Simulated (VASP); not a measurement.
# CaS (Oldhamite): thermal expansion, part 3 of 5

Wanted: volume, bulk modulus and heat capacity of CaS (Oldhamite) against temperature. The start is a cell from a database of measured crystal structures.

VASP 6.6.1; PBEsol; plane waves and PAW (Ca_sv, S).

So far. Step 3 (Second relaxation): Little changed from the start: no atom moved by 0.005 Å and no cell edge by 0.1 %. Step 4 (Static energy at fixed volume, volume scale 1): Little changed from the start: no atom moved by 0.005 Å and no cell edge by 0.1 %.

The database entry behind the starting cell differs from later determinations by our own check (0.1 to 0.3 % short, probably kX units), so it need not match the best structure at ambient conditions.

### 6. Static energy at fixed volume, volume scale 1.02

System of this step: CaS (Oldhamite). The structure is cubic, space group Fm-3m (No. 225). Conventional cell: a = 5.677 Å, b = 5.677 Å, c = 5.677 Å, α = 90.00°, β = 90.00°, γ = 90.00°. Nearest to Ca lie 6 S at 2.84 Å. Nearest to S lie 6 Ca at 2.84 Å. Farther neighbours and most contacts between anions are not listed.

INCAR reads:

```
SYSTEM = CaS
PREC = Accurate
ENCUT = 400
EDIFF = 1E-08
NELM = 100
ISMEAR = 0
SIGMA = 0.05
LREAL = .FALSE.
ALGO = Normal
GGA = PS
NBANDS = 14
LORBIT = 11
LWAVE = .FALSE.
LCHARG = .FALSE.
KPAR = 12
IBRION = 2
NSW = 30
ISIF = 4
EDIFFG = -0.002
```

POSCAR reads:

```
CaS
1.0
    0.0000000000      2.8383773874      2.8383773874
    2.8383773874      0.0000000000      2.8383773874
    2.8383773874      2.8383773874      0.0000000000
Ca S
1 1
Direct
    0.0000000000      0.0000000000      0.0000000000
    0.5000000000      0.5000000000      0.5000000000
```

KPOINTS reads:

```
Automatic mesh
0
Gamma
10 10 10
0 0 0
```

PAW data sets: Ca_sv and S (PBE family, release 64).

Launch:

```bash
mpirun -np 12 vasp_std
```

Output:

```text
[... set-up lines as in an earlier step ...]
 entering main loop
       N       E                     dE             d eps       ncg     rms          rms(c)
DAV:   1     0.950917950931E+02    0.95092E+02   -0.66516E+03  1316   0.883E+02
DAV:   2    -0.680536728577E+01   -0.10190E+03   -0.96366E+02  1586   0.237E+02
DAV:   3    -0.109511682850E+02   -0.41458E+01   -0.41068E+01  1804   0.469E+01
DAV:   4    -0.111405621861E+02   -0.18939E+00   -0.18924E+00  1874   0.892E+00
[...]
DAV:  14    -0.109122317621E+02    0.30474E-07   -0.42876E-09  1054   0.582E-04    0.607E-04
DAV:  15    -0.109122317778E+02   -0.15702E-07   -0.32440E-09   778   0.480E-04    0.111E-04
DAV:  16    -0.109122317809E+02   -0.31243E-08   -0.56381E-10   742   0.188E-04
   1 F= -.10912232E+02 E0= -.10912232E+02  d E =-.109122E+02
[...]
reached required accuracy - stopping structural energy minimisation
```

Run time: 2.8 s. Hardware: 12 MPI ranks of Intel Xeon 6975P-C (Granite Rapids), shared host; peak memory 2 GiB.

Parts of OUTCAR (step 6):

```text
  Total       -0.3323561     -0.3323561     -0.3323561      0.0000000      0.0000000      0.0000000
  in kB      -11.6432402    -11.6432402    -11.6432402      0.0000000      0.0000000      0.0000000
  external PRESSURE =     -11.6432402 kB  Pullay stress =       0.0000000 kB

 POSITION                                       TOTAL-FORCE (eV/Angst)
 -----------------------------------------------------------------------------------
      0.00000      0.00000      0.00000         0.000000      0.000000      0.000000
      2.83838      2.83838      2.83838        -0.000000      0.000000     -0.000000
 -----------------------------------------------------------------------------------
    total drift:                                0.000000      0.000000      0.000000

  FREE ENERGIE OF THE ION-ELECTRON SYSTEM (eV)
  ---------------------------------------------------
  free  energy   TOTEN  =       -10.9122317809 eV

  energy  without entropy=      -10.9122317809  energy(sigma->0) =      -10.91223178

[... 2 parts as in an earlier step ...]

[... 2 further parts left out ...]
[key lines of the parts left out:]
E-fermi :   3.0724
```

Little changed from the start: no atom moved by 0.005 Å and no cell edge by 0.1 %.

### 7. Force constants in the supercell, volume scale 1.02

System of this step: CaS (Oldhamite). The cell holds 54 atoms: 27 Ca and 27 S. Its edges and angles: a = 12.042 Å, b = 12.042 Å, c = 12.042 Å, α = 60.0°, β = 60.0°, γ = 60.0°. It derives from CaS (Oldhamite), repeated 3×3×3.

INCAR reads:

```
SYSTEM = CaS
PREC = Accurate
ENCUT = 400
EDIFF = 1E-07
NELM = 100
ISMEAR = 0
SIGMA = 0.05
LREAL = Auto
ALGO = Normal
GGA = PS
LWAVE = .FALSE.
LCHARG = .FALSE.
KPAR = 4
IBRION = 6
NSW = 1
NFREE = 2
POTIM = 0.015
ISIF = 0
ADDGRID = .TRUE.
```

POSCAR reads:

```
CaS
1.0
    0.0000000000      8.5151321622      8.5151321622
    8.5151321622      0.0000000000      8.5151321622
    8.5151321622      8.5151321622      0.0000000000
Ca S
27 27
Direct
    0.0000000000      0.0000000000      0.0000000000
    0.0000000000      0.0000000000      0.3333333333
    0.0000000000      0.0000000000      0.6666666667
    0.0000000000      0.3333333333      0.0000000000
    0.0000000000      0.3333333333      0.3333333333
    0.0000000000      0.3333333333      0.6666666667
    0.0000000000      0.6666666667      0.0000000000
    0.0000000000      0.6666666667      0.3333333333
    0.0000000000      0.6666666667      0.6666666667
    0.3333333333      0.0000000000      0.0000000000
    0.3333333333      0.0000000000      0.3333333333
    0.3333333333      0.0000000000      0.6666666667
    0.3333333333      0.3333333333      0.0000000000
    0.3333333333      0.3333333333      0.3333333333
    0.3333333333      0.3333333333      0.6666666667
    0.3333333333      0.6666666667      0.0000000000
    0.3333333333      0.6666666667      0.3333333333
    0.3333333333      0.6666666667      0.6666666667
    0.6666666667      0.0000000000      0.0000000000
    0.6666666667      0.0000000000      0.3333333333
    0.6666666667      0.0000000000      0.6666666667
    0.6666666667      0.3333333333      0.0000000000
    0.6666666667      0.3333333333      0.3333333333
    0.6666666667      0.3333333333      0.6666666667
    0.6666666667      0.6666666667      0.0000000000
    0.6666666667      0.6666666667      0.3333333333
    0.6666666667      0.6666666667      0.6666666667
    0.1666666667      0.1666666667      0.1666666667
    0.1666666667      0.1666666667      0.5000000000
    0.1666666667      0.1666666667      0.8333333333
    0.1666666667      0.5000000000      0.1666666667
    0.1666666667      0.5000000000      0.5000000000
    0.1666666667      0.5000000000      0.8333333333
    0.1666666667      0.8333333333      0.1666666667
    0.1666666667      0.8333333333      0.5000000000
    0.1666666667      0.8333333333      0.8333333333
    0.5000000000      0.1666666667      0.1666666667
    0.5000000000      0.1666666667      0.5000000000
    0.5000000000      0.1666666667      0.8333333333
    0.5000000000      0.5000000000      0.1666666667
    0.5000000000      0.5000000000      0.5000000000
    0.5000000000      0.5000000000      0.8333333333
    0.5000000000      0.8333333333      0.1666666667
    0.5000000000      0.8333333333      0.5000000000
    0.5000000000      0.8333333333      0.8333333333
    0.8333333333      0.1666666667      0.1666666667
    0.8333333333      0.1666666667      0.5000000000
    0.8333333333      0.1666666667      0.8333333333
    0.8333333333      0.5000000000      0.1666666667
    0.8333333333      0.5000000000      0.5000000000
    0.8333333333      0.5000000000      0.8333333333
    0.8333333333      0.8333333333      0.1666666667
    0.8333333333      0.8333333333      0.5000000000
    0.8333333333      0.8333333333      0.8333333333
```

KPOINTS reads:

```
Automatic mesh
0
Gamma
2 2 2
0 0 0
```

Launch:

```bash
mpirun -np 12 vasp_std
```

Output:

```text
[... set-up lines as in an earlier step ...]
 entering main loop
       N       E                     dE             d eps       ncg     rms          rms(c)
DAV:   1     0.399459828941E+04    0.39946E+04   -0.17804E+05  1566   0.130E+03
DAV:   2     0.672063364780E+02   -0.39274E+04   -0.38196E+04  1791   0.413E+02
DAV:   3    -0.274858549842E+03   -0.34206E+03   -0.33855E+03  2034   0.103E+02
DAV:   4    -0.298943771275E+03   -0.24085E+02   -0.24040E+02  2538   0.263E+01
[...]
DAV:  15    -0.294626717447E+03    0.21127E-05   -0.13284E-06  1782   0.186E-03    0.676E-04
DAV:  16    -0.294626717706E+03   -0.25898E-06   -0.89670E-08  1170   0.562E-04    0.362E-04
DAV:  17    -0.294626717742E+03   -0.36482E-07   -0.16353E-08   999   0.309E-04
   1 F= -.29462672E+03 E0= -.29462672E+03  d E =-.825953E-15
[...]
2 F= -.29462613E+03 E0= -.29462613E+03  d E =-.741538E-14
[...]
3 F= -.29462613E+03 E0= -.29462613E+03  d E =-.291326E-14
[...]
4 F= -.29462613E+03 E0= -.29462613E+03  d E =-.133020E-13
[...]
5 F= -.29462612E+03 E0= -.29462612E+03  d E =-.170062E-13
 Finite differences progress:
  Degree of freedom:   2/  2
  Displacement:        2/  2
  Total:               4/  4
```

Run time: 12 min. Hardware: 12 MPI ranks; peak memory 14 GiB.

Parts of OUTCAR (step 7):

```text
 POSITION                                       TOTAL-FORCE (eV/Angst)
 -----------------------------------------------------------------------------------
      0.00000      0.00000      0.00000         0.000030      0.001530      0.001530
      2.83838      2.83838      0.00000        -0.005972     -0.000000      0.000103
      5.67675      5.67675      0.00000        -0.000176      0.001306     -0.001306
      2.83838      0.00000      2.83838        -0.005972      0.000103     -0.000000
      5.67675      2.83838      2.83838        -0.017254     -0.000000     -0.000000
      8.51513      5.67675      2.83838         0.001406      0.002116     -0.000000
      5.67675      0.00000      5.67675        -0.000176     -0.001306      0.001306
      8.51513      2.83838      5.67675         0.001406     -0.000000      0.002116
     11.35351      5.67675      5.67675         0.000327     -0.000111     -0.000111
      0.00000      2.83838      2.83838        -0.019110     -0.000000     -0.000000
      2.83838      5.67675      2.83838        -0.005972     -0.000103     -0.000000
      5.67675      8.51513      2.83838         0.001204      0.002333     -0.000000
      2.83838      2.83838      5.67675        -0.005972     -0.000000     -0.000103
      5.67675      5.67675      5.67675        -0.000176      0.001306      0.001306
[...]
-----------------------------------------------------------------------------------
    total drift:                               -0.000159     -0.000000     -0.000004

  FREE ENERGIE OF THE ION-ELECTRON SYSTEM (eV)
  ---------------------------------------------------
  free  energy   TOTEN  =      -294.6261242975 eV

  energy  without entropy=     -294.6261242975  energy(sigma->0) =     -294.62612430

[... 1 part as in an earlier step ...]

[... 2 further parts left out ...]
[key lines of the parts left out:]
E-fermi :   2.9795
```

Vibrational free energy against temperature:

```csv
temperature (K),vibrational free energy (meV/atom)
0,35.8
40,35.7
80,34.6
120,31.4
160,26.0
200,18.6
240,9.38
280,-1.33
320,-13.4
360,-26.7
400,-41.1
440,-56.4
480,-72.7
520,-89.8
560,-108
600,-126
640,-146
680,-166
720,-186
760,-207
800,-229
840,-251
```

### 8. Static energy at fixed volume, volume scale 1.04

System of this step: CaS (Oldhamite). The structure is cubic, space group Fm-3m (No. 225). Conventional cell: a = 5.714 Å, b = 5.714 Å, c = 5.714 Å, α = 90.00°, β = 90.00°, γ = 90.00°. Nearest to Ca lie 6 S at 2.86 Å. S has 6 Ca at 2.86 Å nearest. Farther neighbours and most contacts between anions are not listed.

INCAR reads:

```
SYSTEM = CaS
PREC = Accurate
ENCUT = 400
EDIFF = 1E-08
NELM = 100
ISMEAR = 0
SIGMA = 0.05
LREAL = .FALSE.
ALGO = Normal
GGA = PS
NBANDS = 14
LORBIT = 11
LWAVE = .FALSE.
LCHARG = .FALSE.
KPAR = 12
IBRION = 2
NSW = 30
ISIF = 4
EDIFFG = -0.002
```

POSCAR reads:

```
CaS
1.0
    0.0000000000      2.8568089258      2.8568089258
    2.8568089258      0.0000000000      2.8568089258
    2.8568089258      2.8568089258      0.0000000000
Ca S
1 1
Direct
    0.0000000000      0.0000000000      0.0000000000
    0.5000000000      0.5000000000      0.5000000000
```

KPOINTS reads:

```
Automatic mesh
0
Gamma
10 10 10
0 0 0
```

Launch:

```bash
mpirun -np 12 vasp_std
```

Output:

```text
[... set-up lines as in an earlier step ...]
 entering main loop
       N       E                     dE             d eps       ncg     rms          rms(c)
DAV:   1     0.944824942573E+02    0.94482E+02   -0.66757E+03  1316   0.878E+02
DAV:   2    -0.684288928521E+01   -0.10133E+03   -0.96126E+02  1586   0.235E+02
DAV:   3    -0.109302283290E+02   -0.40873E+01   -0.40553E+01  1794   0.463E+01
DAV:   4    -0.111344255875E+02   -0.20420E+00   -0.20407E+00  1898   0.930E+00
[...]
DAV:  14    -0.109029783516E+02    0.24671E-07   -0.36300E-09  1044   0.555E-04    0.581E-04
DAV:  15    -0.109029783683E+02   -0.16707E-07   -0.31648E-09   784   0.471E-04    0.504E-05
DAV:  16    -0.109029783695E+02   -0.11842E-08   -0.59697E-10   730   0.192E-04
   1 F= -.10902978E+02 E0= -.10902978E+02  d E =-.109030E+02
[...]
reached required accuracy - stopping structural energy minimisation
```

It took 2.6 s on 12 MPI ranks; peak memory 2 GiB; 25 s of CPU time.

From OUTCAR (step 8):

```text
  Total       -0.6456755     -0.6456755     -0.6456755      0.0000000     -0.0000000     -0.0000000
  in kB      -22.1845842    -22.1845842    -22.1845842      0.0000000     -0.0000000     -0.0000000
  external PRESSURE =     -22.1845842 kB  Pullay stress =       0.0000000 kB

 POSITION                                       TOTAL-FORCE (eV/Angst)
 -----------------------------------------------------------------------------------
      0.00000      0.00000      0.00000         0.000000      0.000000      0.000000
      2.85681      2.85681      2.85681         0.000000      0.000000     -0.000000
 -----------------------------------------------------------------------------------
    total drift:                                0.000000      0.000000      0.000000

  FREE ENERGIE OF THE ION-ELECTRON SYSTEM (eV)
  ---------------------------------------------------
  free  energy   TOTEN  =       -10.9029783695 eV

  energy  without entropy=      -10.9029783695  energy(sigma->0) =      -10.90297837

[... 2 parts as in an earlier step ...]

[... 2 further parts left out ...]
[key lines of the parts left out:]
E-fermi :   2.8406
```

Little changed from the start: no atom moved by 0.005 Å and no cell edge by 0.1 %.

### 9. Force constants in the supercell, volume scale 1.04

System of this step: CaS (Oldhamite). The cell holds 54 atoms: 27 Ca and 27 S. Its edges and angles: a = 12.120 Å, b = 12.120 Å, c = 12.120 Å, α = 60.0°, β = 60.0°, γ = 60.0°. It derives from CaS (Oldhamite), repeated 3×3×3.

INCAR reads:

```
SYSTEM = CaS
PREC = Accurate
ENCUT = 400
EDIFF = 1E-07
NELM = 100
ISMEAR = 0
SIGMA = 0.05
LREAL = Auto
ALGO = Normal
GGA = PS
LWAVE = .FALSE.
LCHARG = .FALSE.
KPAR = 4
IBRION = 6
NSW = 1
NFREE = 2
POTIM = 0.015
ISIF = 0
ADDGRID = .TRUE.
```

POSCAR reads:

```
CaS
1.0
    0.0000000000      8.5704267774      8.5704267774
    8.5704267774      0.0000000000      8.5704267774
    8.5704267774      8.5704267774      0.0000000000
Ca S
27 27
Direct
    0.0000000000      0.0000000000      0.0000000000
    0.0000000000      0.0000000000      0.3333333333
    0.0000000000      0.0000000000      0.6666666667
    0.0000000000      0.3333333333      0.0000000000
    0.0000000000      0.3333333333      0.3333333333
    0.0000000000      0.3333333333      0.6666666667
    0.0000000000      0.6666666667      0.0000000000
    0.0000000000      0.6666666667      0.3333333333
    0.0000000000      0.6666666667      0.6666666667
    0.3333333333      0.0000000000      0.0000000000
    0.3333333333      0.0000000000      0.3333333333
    0.3333333333      0.0000000000      0.6666666667
    0.3333333333      0.3333333333      0.0000000000
    0.3333333333      0.3333333333      0.3333333333
    0.3333333333      0.3333333333      0.6666666667
    0.3333333333      0.6666666667      0.0000000000
    0.3333333333      0.6666666667      0.3333333333
    0.3333333333      0.6666666667      0.6666666667
    0.6666666667      0.0000000000      0.0000000000
    0.6666666667      0.0000000000      0.3333333333
    0.6666666667      0.0000000000      0.6666666667
    0.6666666667      0.3333333333      0.0000000000
    0.6666666667      0.3333333333      0.3333333333
    0.6666666667      0.3333333333      0.6666666667
    0.6666666667      0.6666666667      0.0000000000
    0.6666666667      0.6666666667      0.3333333333
    0.6666666667      0.6666666667      0.6666666667
    0.1666666667      0.1666666667      0.1666666667
    0.1666666667      0.1666666667      0.5000000000
    0.1666666667      0.1666666667      0.8333333333
    0.1666666667      0.5000000000      0.1666666667
    0.1666666667      0.5000000000      0.5000000000
    0.1666666667      0.5000000000      0.8333333333
    0.1666666667      0.8333333333      0.1666666667
    0.1666666667      0.8333333333      0.5000000000
    0.1666666667      0.8333333333      0.8333333333
    0.5000000000      0.1666666667      0.1666666667
    0.5000000000      0.1666666667      0.5000000000
    0.5000000000      0.1666666667      0.8333333333
    0.5000000000      0.5000000000      0.1666666667
    0.5000000000      0.5000000000      0.5000000000
    0.5000000000      0.5000000000      0.8333333333
    0.5000000000      0.8333333333      0.1666666667
    0.5000000000      0.8333333333      0.5000000000
    0.5000000000      0.8333333333      0.8333333333
    0.8333333333      0.1666666667      0.1666666667
    0.8333333333      0.1666666667      0.5000000000
    0.8333333333      0.1666666667      0.8333333333
    0.8333333333      0.5000000000      0.1666666667
    0.8333333333      0.5000000000      0.5000000000
    0.8333333333      0.5000000000      0.8333333333
    0.8333333333      0.8333333333      0.1666666667
    0.8333333333      0.8333333333      0.5000000000
    0.8333333333      0.8333333333      0.8333333333
```

KPOINTS reads:

```
Automatic mesh
0
Gamma
2 2 2
0 0 0
```

Launch:

```bash
mpirun -np 12 vasp_std
```

Output:

```text
[... set-up lines as in an earlier step ...]
 entering main loop
       N       E                     dE             d eps       ncg     rms          rms(c)
DAV:   1     0.396067900277E+04    0.39607E+04   -0.17798E+05  1566   0.129E+03
DAV:   2     0.628849824961E+02   -0.38978E+04   -0.37913E+04  1800   0.411E+02
DAV:   3    -0.275762088067E+03   -0.33865E+03   -0.33532E+03  2079   0.102E+02
DAV:   4    -0.298850449000E+03   -0.23088E+02   -0.23047E+02  2565   0.255E+01
[...]
DAV:  15    -0.294378848440E+03    0.93684E-06   -0.19122E-06  1863   0.222E-03    0.652E-04
DAV:  16    -0.294378848626E+03   -0.18555E-06   -0.15097E-07  1251   0.648E-04    0.401E-04
DAV:  17    -0.294378848597E+03    0.28485E-07   -0.27801E-08  1017   0.391E-04
   1 F= -.29437885E+03 E0= -.29437885E+03  d E =-.291473E-24
[...]
2 F= -.29437830E+03 E0= -.29437830E+03  d E =-.749516E-24
[...]
3 F= -.29437830E+03 E0= -.29437830E+03  d E =-.682164E-24
[...]
4 F= -.29437829E+03 E0= -.29437829E+03  d E =-.926279E-24
[...]
5 F= -.29437829E+03 E0= -.29437829E+03  d E =-.905860E-24
 Finite differences progress:
  Degree of freedom:   2/  2
  Displacement:        2/  2
  Total:               4/  4
```

Elapsed: 11 min, on 12 MPI ranks; peak memory 14 GiB.

From OUTCAR (step 9):

```text
 POSITION                                       TOTAL-FORCE (eV/Angst)
 -----------------------------------------------------------------------------------
      0.00000      0.00000      0.00000         0.000039      0.001355      0.001355
      2.85681      2.85681      0.00000        -0.006252      0.000000      0.000070
      5.71362      5.71362      0.00000         0.000090      0.001390     -0.001390
      2.85681      0.00000      2.85681        -0.006252      0.000070     -0.000000
      5.71362      2.85681      2.85681        -0.014939      0.000000     -0.000000
      8.57043      5.71362      2.85681         0.001392      0.002243     -0.000000
      5.71362      0.00000      5.71362         0.000090     -0.001390      0.001390
      8.57043      2.85681      5.71362         0.001392      0.000000      0.002243
     11.42724      5.71362      5.71362         0.000077     -0.000024     -0.000024
      0.00000      2.85681      2.85681        -0.016723      0.000000     -0.000000
      2.85681      5.71362      2.85681        -0.006252     -0.000070     -0.000000
      5.71362      8.57043      2.85681         0.001362      0.002288     -0.000000
      2.85681      2.85681      5.71362        -0.006252      0.000000     -0.000070
      5.71362      5.71362      5.71362         0.000090      0.001390      0.001390
[...]
-----------------------------------------------------------------------------------
    total drift:                               -0.000439     -0.000000     -0.000003

  FREE ENERGIE OF THE ION-ELECTRON SYSTEM (eV)
  ---------------------------------------------------
  free  energy   TOTEN  =      -294.3782898466 eV

  energy  without entropy=     -294.3782898466  energy(sigma->0) =     -294.37828985

[... 1 part as in an earlier step ...]

[... 2 further parts left out ...]
[key lines of the parts left out:]
E-fermi :   2.9373
```

(Continued in part 4 of 5.)

[Lines on the potential files, build, host, timing and source positions are cut from VASP's logs without a mark.]

[Logs are printed without paths, hosts, clocks, repeated set-up lines and the standing remarks that a program may print on its own settings, such as how far it seeks lower states.]

[Hosts, paths, dates, database ids (printed as entryN), source tags and the programs' standing remarks are cut or masked in the printed files.]

[In band tables of VASP the shares of atoms and orbitals are scaled to a sum of 1 inside the atoms' spheres.]
